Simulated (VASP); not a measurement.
**SnO2 (Cassiterite): the band gap up a ladder of functionals**

Aim: compute the gap of SnO2 (Cassiterite) from the cheapest level upwards and hold each value against experiment. The levels: LDA, PBE, r2SCAN, TB-mBJ, BLYP, SCAN, HSE06, B3LYP, r2SCANh, PBE + SOC and TB-mBJ + SOC. LASPH is on for some levels and off for others; the table marks which. The start is a cell from a database of measured crystal structures.

Method: LDA; plane waves and PAW (Sn_d, O), in the first sound run; inputs show where later runs differ, in VASP 6.6.1.

**Measured values to reproduce.**

“Study on the Photocatalytic Properties of Flower-Shaped SnO2” (2022, pmc:9565917) quotes from earlier work for SnO2, rutile (bulk crystal): band gap (experimental gap quoted from earlier work) 3.6 eV [literature value quoted in passing in the paper's theory part; sample, method and …].

Most raw output is cut from this account.

### Step 1. The starting structure

Symmetry: P4_2/mnm, No. 136, tetragonal system. Conventional cell: a = 4.738 Å, b = 4.738 Å, c = 3.187 Å, α = 90.00°, β = 90.00°, γ = 90.00°. Nearest to Sn lie 6 O at 2.05 to 2.06 Å. Nearest to O lie 3 Sn at 2.05 to 2.06 Å. Farther neighbours and most contacts between anions are not listed.

### Step 2. Bands with LDA, k 3×3×4

The mesh alone shows little of the dispersion and can miss band extrema, so KPOINTS_OPT adds a path through the symmetry points after the self-consistent cycle. LDA, the lowest rung, knows the local density alone.

File INCAR:

```
SYSTEM = SnO2
PREC = Accurate
ENCUT = 520
EDIFF = 1E-06
NELM = 100
ISMEAR = 0
SIGMA = 0.02
LREAL = .FALSE.
ALGO = Normal
GGA = CA
NBANDS = 42
LORBIT = 11
LWAVE = .FALSE.
LCHARG = .FALSE.
KPAR = 4
NCORE = 2
```

File POSCAR:

```
SnO2
1.0
    4.7380000000      0.0000000000      0.0000000000
    0.0000000000      4.7380000000      0.0000000000
    0.0000000000      0.0000000000      3.1865000000
Sn O
2 4
Direct
    0.0000000000      0.0000000000      0.0000000000
    0.5000000000      0.5000000000      0.5000000000
    0.3071000000      0.3071000000      0.0000000000
    0.1929000000      0.8071000000      0.5000000000
    0.6929000000      0.6929000000      0.0000000000
    0.8071000000      0.1929000000      0.5000000000
```

File KPOINTS:

```
Automatic mesh
0
Gamma
3 3 4
0 0 0
```

File KPOINTS_OPT:

```
Line mode
16
Line-mode
Reciprocal
  0.00000000   0.00000000   0.00000000 GAMMA
  0.00000000   0.50000000   0.00000000 X

  0.00000000   0.50000000   0.00000000 X
  0.50000000   0.50000000   0.00000000 M

  0.50000000   0.50000000   0.00000000 M
  0.00000000   0.00000000   0.00000000 GAMMA

  0.00000000   0.00000000   0.00000000 GAMMA
  0.00000000   0.00000000   0.50000000 Z

  0.00000000   0.00000000   0.50000000 Z
  0.00000000   0.50000000   0.50000000 R

  0.00000000   0.50000000   0.50000000 R
  0.50000000   0.50000000   0.50000000 A

  0.50000000   0.50000000   0.50000000 A
  0.00000000   0.00000000   0.50000000 Z

  0.00000000   0.50000000   0.00000000 X
  0.00000000   0.50000000   0.50000000 R

  0.50000000   0.50000000   0.00000000 M
  0.50000000   0.50000000   0.50000000 A
```

PAW data sets: Sn_d and O (PBE family, release 64).

On the command line:

```sh
> mpirun -np 8 vasp_std
```

It took 25 s on 8 MPI ranks of AMD EPYC 9R45, shared host; peak memory 1.3 GiB.

Spin-orbit coupling is off here; with elements this heavy it splits and shifts levels by tenths of an eV or more. The PAW data sets were made with PBE, though LDA sets exist; this is a small mismatch.

Numbers from this step:

```
SCF cycles                        : 12
electrons                         : 52
bands                             : 42
irreducible k-points              : 9
symmetry operations               : 16
free energy (TOTEN)               : -42.43 eV
Fermi energy                      : 5.998 eV
pressure                          : 0.4422 GPa
metallic                          : no
least gap on mesh and path        : 1.173 eV
least direct gap on mesh and path : 1.173 eV
valence top at k                  : 0, 0, 0
conduction bottom at k            : 0, 0, 0
least direct gap at k             : 0, 0, 0
```

The electronic bands at the labelled points (eV, zero at the valence-band top; v1 is the highest filled band, c1 the lowest empty one):

```tsv
point	v4	v3	v2	v1	c1	c2	c3	c4
Γ	-1.26	-0.81	-0.81	0.00	1.17	5.92	6.10	6.10
0.47 of the way	-1.25	-1.23	-0.77	-0.27	2.34	5.56	6.31	6.48
X	-1.22	-1.22	-0.66	-0.66	4.31	4.31	6.82	6.82
0.53 of the way	-1.29	-1.29	-0.81	-0.81	4.51	4.51	7.09	7.09
M	-1.34	-1.34	-0.92	-0.92	4.68	4.68	7.30	7.30
0.47 of the way	-1.30	-1.22	-0.86	-0.54	3.39	5.18	6.76	6.90
Γ	-1.26	-0.81	-0.81	0.00	1.17	5.92	6.10	6.10
0.53 of the way	-2.64	-0.89	-0.89	-0.59	3.94	6.77	8.39	8.39
Z	-1.71	-1.71	-1.28	-1.28	6.05	6.05	9.51	9.51
0.47 of the way	-1.50	-1.50	-1.18	-1.18	6.14	6.14	8.67	8.67
R	-1.13	-1.13	-0.72	-0.72	6.32	6.32	7.84	7.84
0.47 of the way	-1.03	-1.03	-1.01	-1.01	5.42	5.42	8.43	8.43
A	-1.00	-1.00	-0.85	-0.85	4.74	4.74	8.59	8.59
0.47 of the way	-1.27	-1.24	-1.04	-0.99	5.46	5.92	7.84	9.52
Z	-1.71	-1.71	-1.28	-1.28	6.05	6.05	9.51	9.51
jump to X	-1.22	-1.22	-0.66	-0.66	4.31	4.31	6.82	6.82
0.47 of the way	-1.35	-1.35	-0.84	-0.84	5.34	5.34	8.40	8.40
R	-1.13	-1.13	-0.72	-0.72	6.32	6.32	7.84	7.84
jump to M	-1.34	-1.34	-0.92	-0.92	4.68	4.68	7.30	7.30
0.47 of the way	-0.90	-0.90	-0.89	-0.89	5.00	5.00	8.48	8.48
A	-1.00	-1.00	-0.85	-0.85	4.74	4.74	8.59	8.59
```

Of the projections kept (Sn, O), the largest for each band there; the rest of the weight can lie on other orbitals:

```tsv
point	v4	v3	v2	v1	c1	c2	c3	c4
Γ	O 0.85	O 0.99	O 0.99	O 1.00	Sn 0.63	Sn 0.64	Sn 0.78	Sn 0.78
X	O 0.87	O 0.87	O 0.97	O 0.97	O 0.52	O 0.52	Sn 0.73	Sn 0.73
M	O 0.85	O 0.85	O 0.96	O 0.96	Sn 0.53	Sn 0.53	Sn 0.55	Sn 0.55
Γ	O 0.85	O 0.99	O 0.99	O 1.00	Sn 0.63	Sn 0.64	Sn 0.78	Sn 0.78
Z	O 0.97	O 0.97	O 0.93	O 0.93	O 0.51	O 0.51	O 0.59	O 0.59
R	O 1.00	O 1.00	O 0.88	O 0.88	O 0.51	O 0.51	Sn 0.69	Sn 0.69
```

Force by atom:

```tsv
atom	x (eV/Å)	y (eV/Å)	z (eV/Å)	size
Sn1	0.000	0.000	0.000	0.000
Sn2	0.000	0.000	0.000	0.000
O3	-0.132	-0.132	0.000	0.186
O4	0.132	-0.132	0.000	0.186
O5	0.132	0.132	0.000	0.186
O6	-0.132	0.132	0.000	0.186
```

The gap is 1.17 eV, direct at Γ.

### Step 3. Bands with PBE, k 3×3×4

This step: PBE; plane waves and PAW (Sn_d, O) (VASP 6.6.1).

PBE, the usual starting point, adds the gradient of the density.

Changes to INCAR since step 2:

```diff
@@ -9,3 +9,3 @@
 ALGO = Normal
-GGA = CA
+GGA = PE
 NBANDS = 42
```

POSCAR is that of step 2.

KPOINTS is that of step 2.

KPOINTS_OPT is that of step 2.

On the command line:

```sh
> mpirun -np 8 vasp_std
```

The job ended after 25 s (8 MPI ranks; peak memory 1.4 GiB).

At this level the cell is under a pressure of 11.7 GPa, so at these settings it is away from equilibrium.

Numbers from this step:

```
SCF cycles                        : 14
free energy (TOTEN)               : -37.14 eV
Fermi energy                      : 6.281 eV
pressure                          : 11.69 GPa
least gap on mesh and path        : 1.258 eV
least direct gap on mesh and path : 1.258 eV
```

Electronic bands along the path, in eV, zero at the valence-band top; v1 is the highest filled band, c1 the lowest empty one:

```tsv
point	v4	v3	v2	v1	c1	c2	c3	c4
Γ	-1.24	-0.79	-0.79	0.00	1.26	6.14	6.34	6.34
0.47 of the way	-1.23	-1.21	-0.75	-0.26	2.43	5.73	6.57	6.74
X	-1.20	-1.20	-0.64	-0.64	4.43	4.43	7.08	7.08
0.53 of the way	-1.27	-1.27	-0.79	-0.79	4.64	4.64	7.33	7.33
M	-1.32	-1.32	-0.90	-0.90	4.82	4.82	7.52	7.52
0.47 of the way	-1.29	-1.21	-0.84	-0.53	3.50	5.35	7.02	7.12
Γ	-1.24	-0.79	-0.79	0.00	1.26	6.14	6.34	6.34
0.53 of the way	-2.62	-0.87	-0.87	-0.57	4.04	6.95	8.63	8.63
Z	-1.66	-1.66	-1.26	-1.26	6.21	6.21	9.76	9.76
0.47 of the way	-1.46	-1.46	-1.16	-1.16	6.31	6.31	8.90	8.90
R	-1.11	-1.11	-0.71	-0.71	6.49	6.49	8.06	8.06
0.47 of the way	-1.01	-1.01	-0.99	-0.99	5.59	5.59	8.67	8.67
A	-0.98	-0.98	-0.84	-0.84	4.91	4.91	8.87	8.87
0.47 of the way	-1.24	-1.21	-1.03	-0.97	5.62	6.10	8.06	9.79
Z	-1.66	-1.66	-1.26	-1.26	6.21	6.21	9.76	9.76
jump to X	-1.20	-1.20	-0.64	-0.64	4.43	4.43	7.08	7.08
0.47 of the way	-1.33	-1.33	-0.82	-0.82	5.47	5.47	8.65	8.65
R	-1.11	-1.11	-0.71	-0.71	6.49	6.49	8.06	8.06
jump to M	-1.32	-1.32	-0.90	-0.90	4.82	4.82	7.52	7.52
0.47 of the way	-0.88	-0.88	-0.87	-0.87	5.15	5.15	8.71	8.71
A	-0.98	-0.98	-0.84	-0.84	4.91	4.91	8.87	8.87
```

Of the projections kept (Sn, O), the largest for each band there; the rest of the weight can lie on other orbitals:

```tsv
point	v4	v3	v2	v1	c1	c2	c3	c4
Γ	O 0.85	O 0.99	O 0.99	O 1.00	Sn 0.64	Sn 0.65	Sn 0.79	Sn 0.79
X	O 0.87	O 0.87	O 0.97	O 0.97	O 0.51	O 0.51	Sn 0.74	Sn 0.74
M	O 0.85	O 0.85	O 0.96	O 0.96	Sn 0.54	Sn 0.54	Sn 0.56	Sn 0.56
Γ	O 0.85	O 0.99	O 0.99	O 1.00	Sn 0.64	Sn 0.65	Sn 0.79	Sn 0.79
Z	O 0.97	O 0.97	O 0.93	O 0.93	Sn 0.50	Sn 0.50	O 0.57	O 0.57
R	O 1.00	O 1.00	O 0.88	O 0.88	Sn 0.50	Sn 0.50	Sn 0.70	Sn 0.70
```

Force by atom:

```tsv
atom	x (eV/Å)	y (eV/Å)	z (eV/Å)	size
Sn1	0.000	0.000	0.000	0.000
Sn2	0.000	0.000	0.000	0.000
O3	-0.208	-0.208	0.000	0.294
O4	0.208	-0.208	0.000	0.294
O5	0.208	0.208	0.000	0.294
O6	-0.208	0.208	0.000	0.294
```

The gap is 1.26 eV, direct at Γ. Against LDA that is +0.09 eV; the cost is about the same.

### Step 4. Bands with r2SCAN, k 3×3×4

This step: r2SCAN; plane waves and PAW (Sn_d, O) (VASP 6.6.1).

r2SCAN adds the kinetic-energy density, costs more than a GGA and is run with LASPH.

Changes to INCAR since step 3:

```diff
@@ -9,3 +9,4 @@
 ALGO = Normal
-GGA = PE
+METAGGA = R2SCAN
+LASPH = .TRUE.
 NBANDS = 42
```

POSCAR is that of step 3.

KPOINTS is that of step 3.

KPOINTS_OPT is that of step 3.

On the command line:

```sh
> mpirun -np 8 vasp_std
```

It took 77 s on 8 MPI ranks; peak memory 1.4 GiB; 9.9 min of CPU time.

The PAW data sets were made with PBE, which is usual practice but a small mismatch for other functionals. At this level the cell is under a pressure of 4.4 GPa, so at these settings it is away from equilibrium.

The electronic bands at the labelled points (eV, zero at the valence-band top; v1 is the highest filled band, c1 the lowest empty one):

```tsv
point	v4	v3	v2	v1	c1	c2	c3	c4
Γ	-1.20	-0.78	-0.78	0.00	1.98	6.90	7.15	7.15
0.47 of the way	-1.19	-1.17	-0.75	-0.25	3.10	6.51	7.36	7.54
X	-1.16	-1.16	-0.64	-0.64	5.16	5.16	7.87	7.87
0.53 of the way	-1.23	-1.23	-0.80	-0.80	5.39	5.39	8.13	8.13
M	-1.28	-1.28	-0.93	-0.93	5.58	5.58	8.31	8.31
0.47 of the way	-1.25	-1.16	-0.85	-0.53	4.20	6.12	7.81	7.92
Γ	-1.20	-0.78	-0.78	0.00	1.98	6.90	7.15	7.15
0.53 of the way	-2.55	-0.88	-0.88	-0.58	4.78	7.82	9.52	9.52
Z	-1.70	-1.70	-1.29	-1.29	7.08	7.08	10.65	10.65
0.47 of the way	-1.48	-1.48	-1.16	-1.16	7.18	7.18	9.82	9.82
R	-1.13	-1.13	-0.66	-0.66	7.36	7.36	8.98	8.98
0.47 of the way	-1.03	-1.03	-0.97	-0.97	6.45	6.45	9.55	9.55
A	-0.98	-0.98	-0.87	-0.87	5.75	5.75	9.68	9.68
0.47 of the way	-1.26	-1.24	-1.06	-0.91	6.46	6.97	8.95	10.68
Z	-1.70	-1.70	-1.29	-1.29	7.08	7.08	10.65	10.65
jump to X	-1.16	-1.16	-0.64	-0.64	5.16	5.16	7.87	7.87
0.47 of the way	-1.28	-1.28	-0.83	-0.83	6.28	6.28	9.50	9.50
R	-1.13	-1.13	-0.66	-0.66	7.36	7.36	8.98	8.98
jump to M	-1.28	-1.28	-0.93	-0.93	5.58	5.58	8.31	8.31
0.47 of the way	-0.90	-0.90	-0.86	-0.86	5.97	5.97	9.54	9.54
A	-0.98	-0.98	-0.87	-0.87	5.75	5.75	9.68	9.68
```

Of the projections kept (Sn, O), the largest for each band there; the rest of the weight can lie on other orbitals:

```tsv
point	v4	v3	v2	v1	c1	c2	c3	c4
Γ	O 0.85	O 0.99	O 0.99	O 1.00	Sn 0.66	Sn 0.67	Sn 0.80	Sn 0.80
X	O 0.86	O 0.86	O 0.97	O 0.97	Sn 0.51	Sn 0.51	Sn 0.76	Sn 0.76
M	O 0.84	O 0.84	O 0.96	O 0.96	Sn 0.56	Sn 0.56	Sn 0.57	Sn 0.57
Γ	O 0.84	O 0.99	O 0.99	O 1.00	Sn 0.66	Sn 0.67	Sn 0.80	Sn 0.80
Z	O 0.97	O 0.97	O 0.93	O 0.93	Sn 0.52	Sn 0.52	O 0.56	O 0.56
R	O 1.00	O 1.00	O 0.87	O 0.87	Sn 0.52	Sn 0.52	Sn 0.70	Sn 0.70
```

The gap is 1.98 eV, direct at Γ. Against LDA that is +0.81 eV; this run took 3.1 times the core time.

### Step 5. Bands with TB-mBJ, k 3×3×4

This step: TB-mBJ; plane waves and PAW (Sn_d, O) (VASP 6.6.1).

TB-mBJ is a local potential fitted to gaps: it costs far less than a hybrid but gives no energy.

Changes to INCAR since step 4:

```diff
@@ -4,3 +4,3 @@
 EDIFF = 1E-06
-NELM = 100
+NELM = 150
 ISMEAR = 0
@@ -9,3 +9,3 @@
 ALGO = Normal
-METAGGA = R2SCAN
+METAGGA = MBJ
 LASPH = .TRUE.
```

POSCAR is that of step 4.

KPOINTS is that of step 4.

KPOINTS_OPT is that of step 4.

On the command line:

```sh
> mpirun -np 8 vasp_std
```

The job ended after 69 s (8 MPI ranks; peak memory 1.6 GiB).

This functional is a potential without an energy, so its energies, forces and stress mean nothing and are not read.

Electronic bands along the path, in eV, zero at the valence-band top; v1 is the highest filled band, c1 the lowest empty one:

```tsv
point	v4	v3	v2	v1	c1	c2	c3	c4
Γ	-0.96	-0.78	-0.78	0.00	3.18	8.20	8.67	8.67
0.47 of the way	-0.96	-0.95	-0.73	-0.21	4.12	7.70	8.92	9.08
X	-0.95	-0.95	-0.57	-0.57	6.17	6.17	9.44	9.44
0.53 of the way	-0.99	-0.99	-0.71	-0.71	6.42	6.42	9.61	9.61
M	-1.02	-1.02	-0.81	-0.81	6.63	6.63	9.72	9.72
0.47 of the way	-1.00	-0.96	-0.80	-0.45	5.17	7.27	9.35	9.38
Γ	-0.96	-0.78	-0.78	0.00	3.18	8.20	8.67	8.67
0.53 of the way	-2.17	-0.80	-0.80	-0.49	5.68	8.83	10.86	10.86
Z	-1.41	-1.41	-1.12	-1.12	7.98	7.98	11.94	11.94
0.47 of the way	-1.25	-1.25	-0.99	-0.99	8.10	8.10	11.06	11.06
R	-1.01	-1.01	-0.49	-0.49	8.32	8.32	10.21	10.21
0.47 of the way	-0.93	-0.93	-0.79	-0.79	7.47	7.47	10.89	10.89
A	-0.87	-0.87	-0.80	-0.80	6.80	6.80	11.20	11.20
0.47 of the way	-1.08	-1.07	-0.95	-0.69	7.44	7.97	10.26	12.08
Z	-1.41	-1.41	-1.12	-1.12	7.98	7.98	11.94	11.94
jump to X	-0.95	-0.95	-0.57	-0.57	6.17	6.17	9.44	9.44
0.47 of the way	-1.05	-1.05	-0.73	-0.73	7.24	7.24	10.92	10.92
R	-1.01	-1.01	-0.49	-0.49	8.32	8.32	10.21	10.21
jump to M	-1.02	-1.02	-0.81	-0.81	6.63	6.63	9.72	9.72
0.47 of the way	-0.81	-0.81	-0.74	-0.74	6.96	6.96	10.93	10.93
A	-0.87	-0.87	-0.80	-0.80	6.80	6.80	11.20	11.20
```

Of the projections kept (Sn, O), the largest for each band there; the rest of the weight can lie on other orbitals:

```tsv
point	v4	v3	v2	v1	c1	c2	c3	c4
Γ	O 0.85	O 0.99	O 0.99	O 1.00	Sn 0.65	Sn 0.65	Sn 0.81	Sn 0.81
X	O 0.87	O 0.87	O 0.98	O 0.98	Sn 0.52	Sn 0.52	Sn 0.78	Sn 0.78
M	O 0.85	O 0.85	O 0.96	O 0.96	Sn 0.55	Sn 0.55	Sn 0.60	Sn 0.60
Γ	O 0.85	O 0.99	O 0.99	O 1.00	Sn 0.65	Sn 0.65	Sn 0.81	Sn 0.81
Z	O 0.98	O 0.98	O 0.95	O 0.95	Sn 0.52	Sn 0.52	O 0.52	O 0.52
R	O 1.00	O 1.00	O 0.87	O 0.87	Sn 0.52	Sn 0.52	Sn 0.73	Sn 0.73
```

The gap is 3.18 eV, direct at Γ. Against LDA that is +2.00 eV; this run took 2.8 times the core time.

### Step 6. Bands with BLYP, k 3×3×4

This step: BLYP; plane waves and PAW (Sn_d, O) (VASP 6.6.1).

BLYP comes from molecular chemistry and underbinds dense solids.

Changes to INCAR since step 5:

```diff
@@ -4,3 +4,3 @@
 EDIFF = 1E-06
-NELM = 150
+NELM = 100
 ISMEAR = 0
@@ -9,4 +9,7 @@
 ALGO = Normal
-METAGGA = MBJ
-LASPH = .TRUE.
+GGA = B5
+ALDAX = 1
+AGGAX = 1
+AGGAC = 1
+ALDAC = 0
 NBANDS = 42
```

POSCAR is that of step 5.

KPOINTS is that of step 5.

KPOINTS_OPT is that of step 5.

On the command line:

```sh
> mpirun -np 8 vasp_std
```

Wall time 29 s (8 MPI ranks); peak memory 1.4 GiB.

At this level the cell is under a pressure of 17.8 GPa, so at these settings it is away from equilibrium.

The electronic bands at the labelled points (eV, zero at the valence-band top; v1 is the highest filled band, c1 the lowest empty one):

```tsv
point	v4	v3	v2	v1	c1	c2	c3	c4
Γ	-1.20	-0.77	-0.77	0.00	1.35	6.18	6.50	6.50
0.47 of the way	-1.19	-1.17	-0.73	-0.25	2.49	5.79	6.72	6.87
X	-1.16	-1.16	-0.62	-0.62	4.47	4.47	7.21	7.21
0.53 of the way	-1.22	-1.22	-0.77	-0.77	4.68	4.68	7.45	7.45
M	-1.28	-1.28	-0.89	-0.89	4.85	4.85	7.63	7.63
0.47 of the way	-1.24	-1.17	-0.83	-0.52	3.54	5.40	7.14	7.25
Γ	-1.20	-0.77	-0.77	0.00	1.35	6.18	6.50	6.50
0.53 of the way	-2.53	-0.86	-0.86	-0.56	4.08	6.94	8.76	8.76
Z	-1.63	-1.63	-1.24	-1.24	6.21	6.21	9.96	9.96
0.47 of the way	-1.43	-1.43	-1.13	-1.13	6.31	6.31	9.07	9.07
R	-1.09	-1.09	-0.68	-0.68	6.48	6.48	8.24	8.24
0.47 of the way	-0.99	-0.99	-0.97	-0.97	5.64	5.64	8.81	8.81
A	-0.96	-0.96	-0.83	-0.83	4.97	4.97	9.02	9.02
0.47 of the way	-1.21	-1.19	-1.01	-0.93	5.65	6.13	8.22	9.92
Z	-1.63	-1.63	-1.24	-1.24	6.21	6.21	9.96	9.96
jump to X	-1.16	-1.16	-0.62	-0.62	4.47	4.47	7.21	7.21
0.47 of the way	-1.29	-1.29	-0.80	-0.80	5.49	5.49	8.77	8.77
R	-1.09	-1.09	-0.68	-0.68	6.48	6.48	8.24	8.24
jump to M	-1.28	-1.28	-0.89	-0.89	4.85	4.85	7.63	7.63
0.47 of the way	-0.86	-0.86	-0.86	-0.86	5.18	5.18	8.82	8.82
A	-0.96	-0.96	-0.83	-0.83	4.97	4.97	9.02	9.02
```

Of the projections kept (Sn, O), the largest for each band there; the rest of the weight can lie on other orbitals:

```tsv
point	v4	v3	v2	v1	c1	c2	c3	c4
Γ	O 0.85	O 0.99	O 0.99	O 1.00	Sn 0.65	Sn 0.63	Sn 0.80	Sn 0.80
X	O 0.87	O 0.87	O 0.97	O 0.97	Sn 0.50	Sn 0.50	Sn 0.75	Sn 0.75
M	O 0.85	O 0.85	O 0.96	O 0.96	Sn 0.54	Sn 0.54	Sn 0.57	Sn 0.57
Γ	O 0.85	O 0.99	O 0.99	O 1.00	Sn 0.65	Sn 0.63	Sn 0.80	Sn 0.80
Z	O 0.97	O 0.97	O 0.94	O 0.94	Sn 0.50	Sn 0.50	O 0.57	O 0.57
R	O 1.00	O 1.00	O 0.88	O 0.88	O 0.51	O 0.51	Sn 0.70	Sn 0.70
```

The gap is 1.35 eV, direct at Γ. Against LDA that is +0.18 eV; the cost is about the same.

### Step 7. Bands with SCAN, k 3×3×4

This step: SCAN; plane waves and PAW (Sn_d, O) (VASP 6.6.1).

SCAN adds the kinetic-energy density; it is numerically more delicate than r2SCAN.

Changes to INCAR since step 6:

```diff
@@ -9,7 +9,4 @@
 ALGO = Normal
-GGA = B5
-ALDAX = 1
-AGGAX = 1
-AGGAC = 1
-ALDAC = 0
+METAGGA = SCAN
+LASPH = .TRUE.
 NBANDS = 42
```

POSCAR is that of step 6.

KPOINTS is that of step 6.

KPOINTS_OPT is that of step 6.

On the command line:

```sh
> mpirun -np 8 vasp_std
```

Run time: 80 s. Hardware: 8 MPI ranks; peak memory 1.5 GiB; 11 min of CPU time.

At this level the cell is under a pressure of 3.5 GPa, so at these settings it is away from equilibrium.

The electronic bands at the labelled points (eV, zero at the valence-band top; v1 is the highest filled band, c1 the lowest empty one):

```tsv
point	v4	v3	v2	v1	c1	c2	c3	c4
Γ	-1.20	-0.79	-0.79	0.00	1.87	6.84	7.06	7.06
0.47 of the way	-1.19	-1.17	-0.75	-0.25	3.01	6.44	7.28	7.45
X	-1.16	-1.16	-0.64	-0.64	5.08	5.08	7.79	7.79
0.53 of the way	-1.23	-1.23	-0.80	-0.80	5.31	5.31	8.04	8.04
M	-1.28	-1.28	-0.93	-0.93	5.51	5.51	8.22	8.22
0.47 of the way	-1.25	-1.17	-0.85	-0.53	4.11	6.05	7.73	7.84
Γ	-1.20	-0.79	-0.79	0.00	1.87	6.84	7.06	7.06
0.53 of the way	-2.56	-0.88	-0.88	-0.58	4.70	7.75	9.44	9.44
Z	-1.69	-1.69	-1.29	-1.29	7.01	7.01	10.58	10.58
0.47 of the way	-1.48	-1.48	-1.16	-1.16	7.10	7.10	9.73	9.73
R	-1.13	-1.13	-0.67	-0.67	7.29	7.29	8.88	8.88
0.47 of the way	-1.02	-1.02	-0.98	-0.98	6.37	6.37	9.47	9.47
A	-0.99	-0.99	-0.86	-0.86	5.67	5.67	9.61	9.61
0.47 of the way	-1.26	-1.24	-1.05	-0.92	6.39	6.89	8.86	10.60
Z	-1.69	-1.69	-1.29	-1.29	7.01	7.01	10.58	10.58
jump to X	-1.16	-1.16	-0.64	-0.64	5.08	5.08	7.79	7.79
0.47 of the way	-1.28	-1.28	-0.83	-0.83	6.20	6.20	9.42	9.42
R	-1.13	-1.13	-0.67	-0.67	7.29	7.29	8.88	8.88
jump to M	-1.28	-1.28	-0.93	-0.93	5.51	5.51	8.22	8.22
0.47 of the way	-0.90	-0.90	-0.87	-0.87	5.89	5.89	9.45	9.45
A	-0.99	-0.99	-0.86	-0.86	5.67	5.67	9.61	9.61
```

Of the projections kept (Sn, O), the largest for each band there; the rest of the weight can lie on other orbitals:

```tsv
point	v4	v3	v2	v1	c1	c2	c3	c4
Γ	O 0.85	O 0.99	O 0.99	O 1.00	Sn 0.66	Sn 0.67	Sn 0.80	Sn 0.80
X	O 0.86	O 0.86	O 0.97	O 0.97	Sn 0.52	Sn 0.52	Sn 0.76	Sn 0.76
M	O 0.84	O 0.84	O 0.96	O 0.96	Sn 0.56	Sn 0.56	Sn 0.57	Sn 0.57
Γ	O 0.85	O 0.99	O 0.99	O 1.00	Sn 0.66	Sn 0.67	Sn 0.80	Sn 0.80
Z	O 0.97	O 0.97	O 0.93	O 0.93	Sn 0.52	Sn 0.52	O 0.56	O 0.56
R	O 1.00	O 1.00	O 0.87	O 0.87	Sn 0.52	Sn 0.52	Sn 0.71	Sn 0.71
```

The gap is 1.87 eV, direct at Γ. Against LDA that is +0.70 eV; this run took 3.2 times the core time.

### Step 8. Starting orbitals for the hybrid

This step: PBE; plane waves and PAW (Sn_d, O) (VASP 6.6.1).

A hybrid converges badly from random orbitals, so a cheap semilocal run writes a WAVECAR on the same mesh first.

File INCAR:

```
SYSTEM = SnO2
PREC = Accurate
ENCUT = 520
EDIFF = 1E-05
NELM = 100
ISMEAR = 0
SIGMA = 0.02
LREAL = .FALSE.
ALGO = Normal
GGA = PE
NBANDS = 32
LORBIT = 11
LWAVE = .TRUE.
LCHARG = .FALSE.
KPAR = 4
NCORE = 2
```

POSCAR is that of step 7.

KPOINTS is that of step 7.

On the command line:

```sh
> mpirun -np 8 vasp_std
```

Run time: 2.8 s. Hardware: 8 MPI ranks; peak memory 1.1 GiB.

The gap is read on the k-mesh alone, so it is an upper bound where the band edges lie off the mesh. At this level the cell is under a pressure of 11.6 GPa, so at these settings it is away from equilibrium.

A gap read on the k-mesh alone can miss the band edges.

This step gave:

| Property | Result |
| --- | --- |
| SCF cycles | 12 |
| bands | 32 |
| free energy (TOTEN) | -37.14 eV |
| Fermi energy | 6.325 eV |
| pressure | 11.64 GPa |
| gap on the k-mesh | 1.257 eV |
| least direct gap on the k-mesh | 1.257 eV |

Force by atom:

```tsv
atom	x (eV/Å)	y (eV/Å)	z (eV/Å)	size
Sn1	0.000	0.000	0.000	0.000
Sn2	0.000	0.000	0.000	0.000
O3	-0.208	-0.208	0.000	0.294
O4	0.208	-0.208	0.000	0.294
O5	0.208	0.208	0.000	0.294
O6	-0.208	0.208	0.000	0.294
```

[end of part 1 of 2]

[Lines on the potential files, build, host, timing and source positions are cut from VASP's logs without a mark.]

[Logs are printed without paths, hosts, clocks, repeated set-up lines and the standing remarks that a program may print on its own settings, such as how far it seeks lower states.]

[Hosts, paths, dates, database ids (printed as entryN), source tags and the programs' standing remarks are cut or masked in the printed files.]

[A measured line is paired with the nearest computed mode of its activity, which favours agreement.]

[In band tables of VASP the shares of atoms and orbitals are scaled to a sum of 1 inside the atoms' spheres.]
